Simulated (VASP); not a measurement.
# BIr (P-6m2) in VASP: further runs, part 2 of 2

VASP 6.6.1. Earlier steps stand in the parts before.

### Step 4. Single point, PBEsol

INCAR reads:

```
PREC = Accurate
ENCUT = 560
EDIFF = 1E-6
ISMEAR = 0
SIGMA = 0.1
LREAL = False
LASPH = True
NELM = 120
ALGO = Normal
ISIF = 2
LWAVE = False
LCHARG = False
GGA = PS
NBANDS = 17
GGA_COMPAT = False
```

KPOINTS reads:

```
regular mesh
0
Gamma
  6 6 6
```

POSCAR reads:

```
BIr
1.0
    3.0421100000      0.0000000000      0.0000000000
   -1.5210550000      2.6345445411      0.0000000000
    0.0000000000      0.0000000000      2.7029700000
B Ir
1 1
Direct
    0.0000000000      0.0000000000      0.5000000000
    0.6666666667      0.3333333333      0.0000000000
```

Potentials or basis: VASP PAW PBE potentials, release 64 (B, Ir_sv_GW).

Launch:

```bash
$ cat potpaw_PBE.64/B/POTCAR potpaw_PBE.64/Ir_sv_GW/POTCAR > POTCAR
$ mpirun -np 1 vasp_std > vasp.out
```

OUTCAR:

```text
PREC = Accurate
   ENCUT = 560
   EDIFF = 1E-6
   ISMEAR = 0
   LREAL = False
   LASPH = True
   NELM = 120
   ISIF = 2
   GGA = PS

 ion  position               nearest neighbor table
   1  0.000  0.000  0.500-   2 2.22   2 2.22   2 2.22   2 2.22   2 2.22   2 2.22
   2  0.667  0.333  0.000-   1 2.22   1 2.22   1 2.22   1 2.22   1 2.22   1 2.22

  LATTYP: Found a hexagonal cell.
 ALAT       =     3.0421100000
 C/A-ratio  =     0.8885181667

  Lattice vectors:

 A1 = (   3.0421100000,   0.0000000000,   0.0000000000)
 A2 = (  -1.5210550000,   2.6345445411,   0.0000000000)
 A3 = (   0.0000000000,   0.0000000000,   2.7029700000)

Analysis of symmetry for initial positions (statically):
=====================================================================
 Subroutine PRICEL returns:
 Original cell was already a primitive cell.

 Routine SETGRP: Setting up the symmetry group for a
 hexagonal supercell.

 Subroutine GETGRP returns: Found 12 space group operations
 (whereof 12 operations were pure point group operations)
 out of a pool of 24 trial point group operations.

The static configuration has the point symmetry D_3h.

Analysis of symmetry for dynamics (positions and initial velocities):
=====================================================================
 Subroutine PRICEL returns:
 Original cell was already a primitive cell.

 Routine SETGRP: Setting up the symmetry group for a
 hexagonal supercell.

 Subroutine GETGRP returns: Found 12 space group operations
 (whereof 12 operations were pure point group operations)
 out of a pool of 24 trial point group operations.

The dynamic configuration has the point symmetry D_3h.

 Subroutine INISYM returns: Found 12 space group operations
 (whereof 12 operations are pure point group operations),
 and found     1 'primitive' translations

----------------------------------------------------------------------------------------

                                     Primitive cell

  volume of cell :      21.6632

  direct lattice vectors                    reciprocal lattice vectors
     3.042110000  0.000000000  0.000000000     0.328719211  0.189786125  0.000000000
    -1.521055000  2.634544541  0.000000000     0.000000000  0.379572250  0.000000000
     0.000000000  0.000000000  2.702970000     0.000000000  0.000000000  0.369963411

  length of vectors
     3.042110000  3.042110000  2.702970000     0.379572250  0.379572250  0.369963411

  position of ions in fractional coordinates (direct lattice)
     0.000000000  0.000000000  0.500000000
     0.666666667  0.333333333  0.000000000

  ion indices of the primitive-cell ions
   primitive index   ion index
                 1           1
                 2           2

----------------------------------------------------------------------------------------

 KPOINTS: regular mesh

Automatic generation of k-mesh.
 Grid dimensions read from file:
 generate k-points for:    6    6    6

 Generating k-lattice:

  Cartesian coordinates                     Fractional coordinates (reciprocal lattice)
     0.054786535  0.031631021  0.000000000     0.166666667  0.000000000  0.000000000
     0.000000000  0.063262042  0.000000000     0.000000000  0.166666667  0.000000000
     0.000000000  0.000000000  0.061660568     0.000000000  0.000000000  0.166666667

  Length of vectors
     0.063262042  0.063262042  0.061660568

  Shift w.r.t. Gamma in fractional coordinates (k-lattice)
     0.000000000  0.000000000  0.000000000

 Subroutine IBZKPT returns following result:
 ===========================================

 Found     28 irreducible k-points:

 Following reciprocal coordinates:
            Coordinates               Weight
  0.000000  0.000000  0.000000      1.000000
  0.166667 -0.000000  0.000000      6.000000
  0.333333  0.000000  0.000000      6.000000
  0.500000 -0.000000  0.000000      3.000000
  0.166667  0.166667  0.000000      6.000000
  0.333333  0.166667  0.000000     12.000000
[... 16 lines left out ...]
  0.166667 -0.000000  0.500000      6.000000
  0.333333  0.000000  0.500000      6.000000
 [... further k-points ...]
   k-points           NKPTS =     28   k-points in BZ     NKDIM =     28   number of bands    NBANDS=     17
   number of dos      NEDOS =    301   number of ions     NIONS =      2
   total plane-waves  NPLWV =  13824
   dimension x,y,z NGX =    24 NGY =   24 NGZ =   24
   dimension x,y,z NGXF=    48 NGYF=   48 NGZF=   48
   ions per type =               1   1
   NGX,Y,Z   is equivalent  to a cutoff of  13.12, 13.12, 14.76 a.u.
   NGXF,Y,Z  is equivalent  to a cutoff of  26.23, 26.23, 29.52 a.u.
 SYSTEM =  unknown system
   PREC   = accura    normal or accurate (medium, high low for compatibility)
   ISTART =      0    job   : 0-new  1-cont  2-samecut
   ICHARG =      2    charge: 1-file 2-atom 10-const
   ISPIN  =      1    spin polarized calculation?
   LNONCOLLINEAR =      F non collinear calculations
   LSORBIT =      F    spin-orbit coupling
   LASPH  =      T    aspherical Exc in radial PAW
   ENCUT  =  560.0 eV  41.16 Ry    6.42 a.u.   5.87  5.87  5.22*2*pi/ulx,y,z
   NELM   =    120;   NELMIN=  2; NELMDL= -5     # of ELM steps
   EDIFF  = 0.1E-05   stopping-criterion for ELM
   LREAL  =      F    real-space projection
   EDIFFG = 0.1E-04   stopping-criterion for IOM
   NSW    =      0    number of steps for IOM
   IBRION =     -1    ionic relax: 0-MD 1-quasi-New 2-CG
   NFREE  =      0    steps in history (QN), initial steepest desc. (CG)
   ISIF   =      2    stress and relaxation
   ISYM   =      2    0-nonsym 1-usesym 2-fastsym
   POTIM  = 0.5000    time-step for ionic-motion
   TEBEG  =    0.0;   TEEND  =   0.0 temperature during run
   PSTRESS=    0.0 pullay stress
   NELECT =      20.0000    total number of electrons
   NUPDOWN=      -1.0000    fix difference up-down
   EMIN   =  10.00;   EMAX   =-10.00  energy-range for DOS
   EFERMI =   0.00;   METHOD = LEGACY
   ISMEAR =     0;   SIGMA  =   0.10  broadening in eV -4-tet -1-fermi 0-gaus
   EFERMI_NEDOS =   21; number of points for ismear=-14 and -15
   IALGO  =     38    algorithm
   IMIX   =      4    mixing-type and parameters
     AMIX     =   0.40;   BMIX     =  1.00
     AMIX_MAG =   1.60;   BMIX_MAG =  1.00
  volume/ion in A,a.u.               =      10.83        73.10
  Fermi-wavevector in a.u.,A,eV,Ry     =   1.594083  3.012380 34.573773  2.541101
  Thomas-Fermi vector in A             =   2.692213
   LORBIT       =      0    0 simple, 1 ext, 2 COOP (PROOUT), +10 PAW based schemes
   GGA     = PS    functional components
   LHFCALC =     F    Hartree Fock is set to
   AEXX    =    0.0000 exact exchange contribution
   IVDW    =     0    specifies the selected vdW correction
   LEPSILON=     F    determine dielectric tensor
   LRPA    =     F    only Hartree local field effects (RPA)
 non-spin polarized calculation
 Gauss-broadening in eV      SIGMA  =   0.10
  energy-cutoff  :      560.00
  volume of cell :       21.66
 maximum number of plane-waves:       662
 NGX is ok and might be reduce to    24
   NGX = 11   NGY = 11   NGZ = 11

 number of electron      20.0000000 magnetization

 Free energy of the ion-electron system (eV)
  ---------------------------------------------------
  ext. energy  EPLUGINS =         0.00000000
  ---------------------------------------------------
  free energy    TOTEN  =       -17.82031765 eV

  energy without entropy =      -17.81387995  energy(sigma->0) =      -17.81709880

 E-fermi :  10.7137     XC(G=0): -13.6469

 val. band max:       10.6467489689   @ k =   0.3333   0.1667   0.3333
 cond. band min:      10.7752650993   @ k =   0.3333   0.1667   0.5000
 fundamental gap:      0.1285161305
 Fermi energy:        10.7137145551

 k-point     1 :       0.0000    0.0000    0.0000
  band No.  band energies     occupation
      1     -82.2887      2.00000
      2     -39.0894      2.00000
      3     -38.9382      2.00000
      4     -38.9382      2.00000
      5      -2.5351      2.00000
      6       4.3048      2.00000
[... 9 lines left out ...]
     16      24.5669      0.00000
     17      25.1233      0.00000

 k-point     2 :       0.1667   -0.0000    0.0000
  band No.  band energies     occupation
      1     -82.2865      2.00000
      2     -39.0839      2.00000
      3     -38.9868      2.00000
      4     -38.9506      2.00000
      5      -1.9006      2.00000
      6       4.3045      2.00000
[... 9 lines left out ...]
     16      26.2009      0.00000
     17      27.0305      0.00000
[... 421 lines left out ...]
 k-point    24 :       0.3333    0.0000    0.5000
  band No.  band energies     occupation
      1     -82.2584      2.00000
      2     -39.5306      2.00000
      3     -39.0323      2.00000
      4     -38.9278      2.00000
      5       1.6417      2.00000
      6       3.5132      2.00000
[... 9 lines left out ...]
     16      24.7973      0.00000
     17      26.2821      0.00000

 [... further k-points ...]
[... 5 lines left out ...]
  --------------------------------------------------------------------------------------
  -------------------------------------------------------------------------------------
  Total       -0.8425676     -0.8425676     -0.7127483      0.0000000      0.0000000      0.0000000
  in kB      -62.3151530    -62.3151530    -52.7138930      0.0000000      0.0000000      0.0000000
  external PRESSURE =     -59.1147330 kB  Pullay stress =       0.0000000 kB

 VOLUME and BASIS-vectors are now :
 -----------------------------------------------------------------------------
  energy-cutoff  :      560.00
  volume of cell :       21.66
      direct lattice vectors                 reciprocal lattice vectors
     3.042110000  0.000000000  0.000000000     0.328719211  0.189786125  0.000000000
    -1.521055000  2.634544541  0.000000000     0.000000000  0.379572250  0.000000000
     0.000000000  0.000000000  2.702970000     0.000000000  0.000000000  0.369963411

 POSITION                                       TOTAL-FORCE (eV/Angst)
 -----------------------------------------------------------------------------------
      0.00000      0.00000      1.35149        -0.000000      0.000000      0.000000
      1.52106      0.87818      0.00000         0.000000     -0.000000      0.000000
 -----------------------------------------------------------------------------------
    total drift:                               -0.000001      0.000000      0.000000

  FREE ENERGIE OF THE ION-ELECTRON SYSTEM (eV)
  ---------------------------------------------------
  free  energy   TOTEN  =       -17.8203176515 eV

  energy  without entropy=      -17.8138799546  energy(sigma->0) =      -17.81709880
```

stdout:

```text
POSCAR found type information on POSCAR B Ir
 POSCAR found :  2 types and       2 ions
 scaLAPACK will be used
 -----------------------------------------------------------------------------
|                                                                             |
|                                                                             |
|     You enforced a specific xc type in the INCAR file but a different       |
|     I HOPE YOU KNOW WHAT YOU ARE DOING!                                     |
|                                                                             |
 -----------------------------------------------------------------------------

 LDA part: xc-table for (Slater+PW92), standard interpolation
 POSCAR, INCAR and KPOINTS ok, starting setup
 FFT: planning ... GRIDC
 FFT: planning ... GRID_SOFT
 FFT: planning ... GRID
 WAVECAR not read
 entering main loop
```

It took 8.7 s on 1 thread of Intel Xeon Platinum 8259CL at 2.50GHz (Skylake/Cascade Lake), shared host; peak memory 0.15 GiB.

Results:

* Free energy: -17.8203 eV
* Pressure: -5.9 GPa
* Band gap on the k mesh: zero (bands 10 and 11 overlap by 1.12 eV)

Levels at points of the mesh, in eV from the Fermi level:
| k point | band 8 | band 9 | band 10 | band 11 | band 12 | band 13 |
| --- | --- | --- | --- | --- | --- | --- |
| (0.00, 0.00, 0.00) | -5.06 | -1.06 | -1.06 | 2.68 | 5.69 | 5.69 |
| (0.50, 0.00, 0.00) | -3.80 | -1.61 | -1.45 | 0.34 | 1.01 | 7.13 |
| (0.00, 0.00, 0.50) | -4.49 | -3.39 | -3.39 | 1.68 | 4.60 | 4.60 |
| (0.50, 0.00, 0.50) | -3.36 | -1.00 | -0.61 | 0.44 | 5.91 | 5.95 |

Caveat: the k points lie up to 0.40 Å⁻¹ apart, too coarse for converged energies and pressures of a metal; the PAW data sets were made with another functional, which shifts forces and pressure a little; spin-orbit coupling is left out, which moves the levels of the heavy elements.

### Step 5. Summary

| k mesh | gap on the mesh (eV) | pressure (GPa) |
| --- | --- | --- |
| 4 × 4 × 4 | none | -4.7 |
| 8 × 8 × 8 | none | -6.3 |
| 6 × 6 × 6 | none | -5.9 |

Alike in all rows: task single point; level PBEsol; potentials or basis VASP PAW PBE potentials, release 64 (B, Ir_sv_GW); no spin polarisation; cell as given; cutoff (eV) 560; smearing gaussian 0.1 eV.

Caveats: some runs use coarse meshes; the PAW data sets were made with another functional, which shifts forces and pressure a little; spin-orbit coupling is left out, which moves the levels of the heavy elements; the cell stands under tension (at least some runs).

Absolute energies hang on the potentials; compare differences alone.

The gap in the log of VASP goes by the Fermi energy; the results here count the filled bands.